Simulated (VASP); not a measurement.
Here is a VASP 6.6.1 calculation.

The input INCAR:

```
  ALGO = Normal
  DIPOL = 0.5 0.5 0.500
  EDIFF = 1E-6
  EFIELD = -0.1
  ENCUT = 520
  GGA = PE
  IDIPOL = 3
  ISIF = 2
  ISMEAR = -1
  LASPH = True
  LCHARG = False
  LDIPOL = True
  LREAL = False
  LVACPOTAV = True
  LVHAR = True
  LWAVE = False
  NELM = 100
  PREC = Accurate
  SIGMA = 0.05
```

The input KPOINTS:

```
k-points
0
Gamma
  7 7 1
```

POSCAR

```
ZrGe2S
1.0
    3.6260000000      0.0000000000      0.0000000000
    0.0000000000      3.6260000000      0.0000000000
    0.0000000000      0.0000000000     23.0190000000
Ge Zr S
4 2 2
Direct
    0.0000000000      0.0000000000      0.3258178027
    0.5000000000      0.5000000000      0.3258178027
    0.0000000000      0.0000000000      0.6741821973
    0.5000000000      0.5000000000      0.6741821973
    0.0000000000      0.5000000000      0.4219663756
    0.5000000000      0.0000000000      0.5780336244
    0.5000000000      0.0000000000      0.4574995439
    0.0000000000      0.5000000000      0.5425004561
```

Potentials or basis: VASP PAW PBE potentials, release 64 (Ge_d, Zr_sv, S).

Command:

```sh
$ cat potpaw_PBE.64/Ge_d/POTCAR potpaw_PBE.64/Zr_sv/POTCAR potpaw_PBE.64/S/POTCAR > POTCAR
$ mpirun -np 1 vasp_std > vasp.out
```

(1) Estimate the work function of the upper face.

(2) Predict the work function of the lower face.

(3) Estimate the largest force.

## Answers

(1) 5.63 eV.

(2) 4.83 eV.

(3) 1.436 eV/Å.

The VASP run behind this took 9.6 min of wall time on one MPI rank of Intel Xeon Platinum 8259CL (Skylake/Cascade Lake). The host was shared with other jobs, which can slow a run.
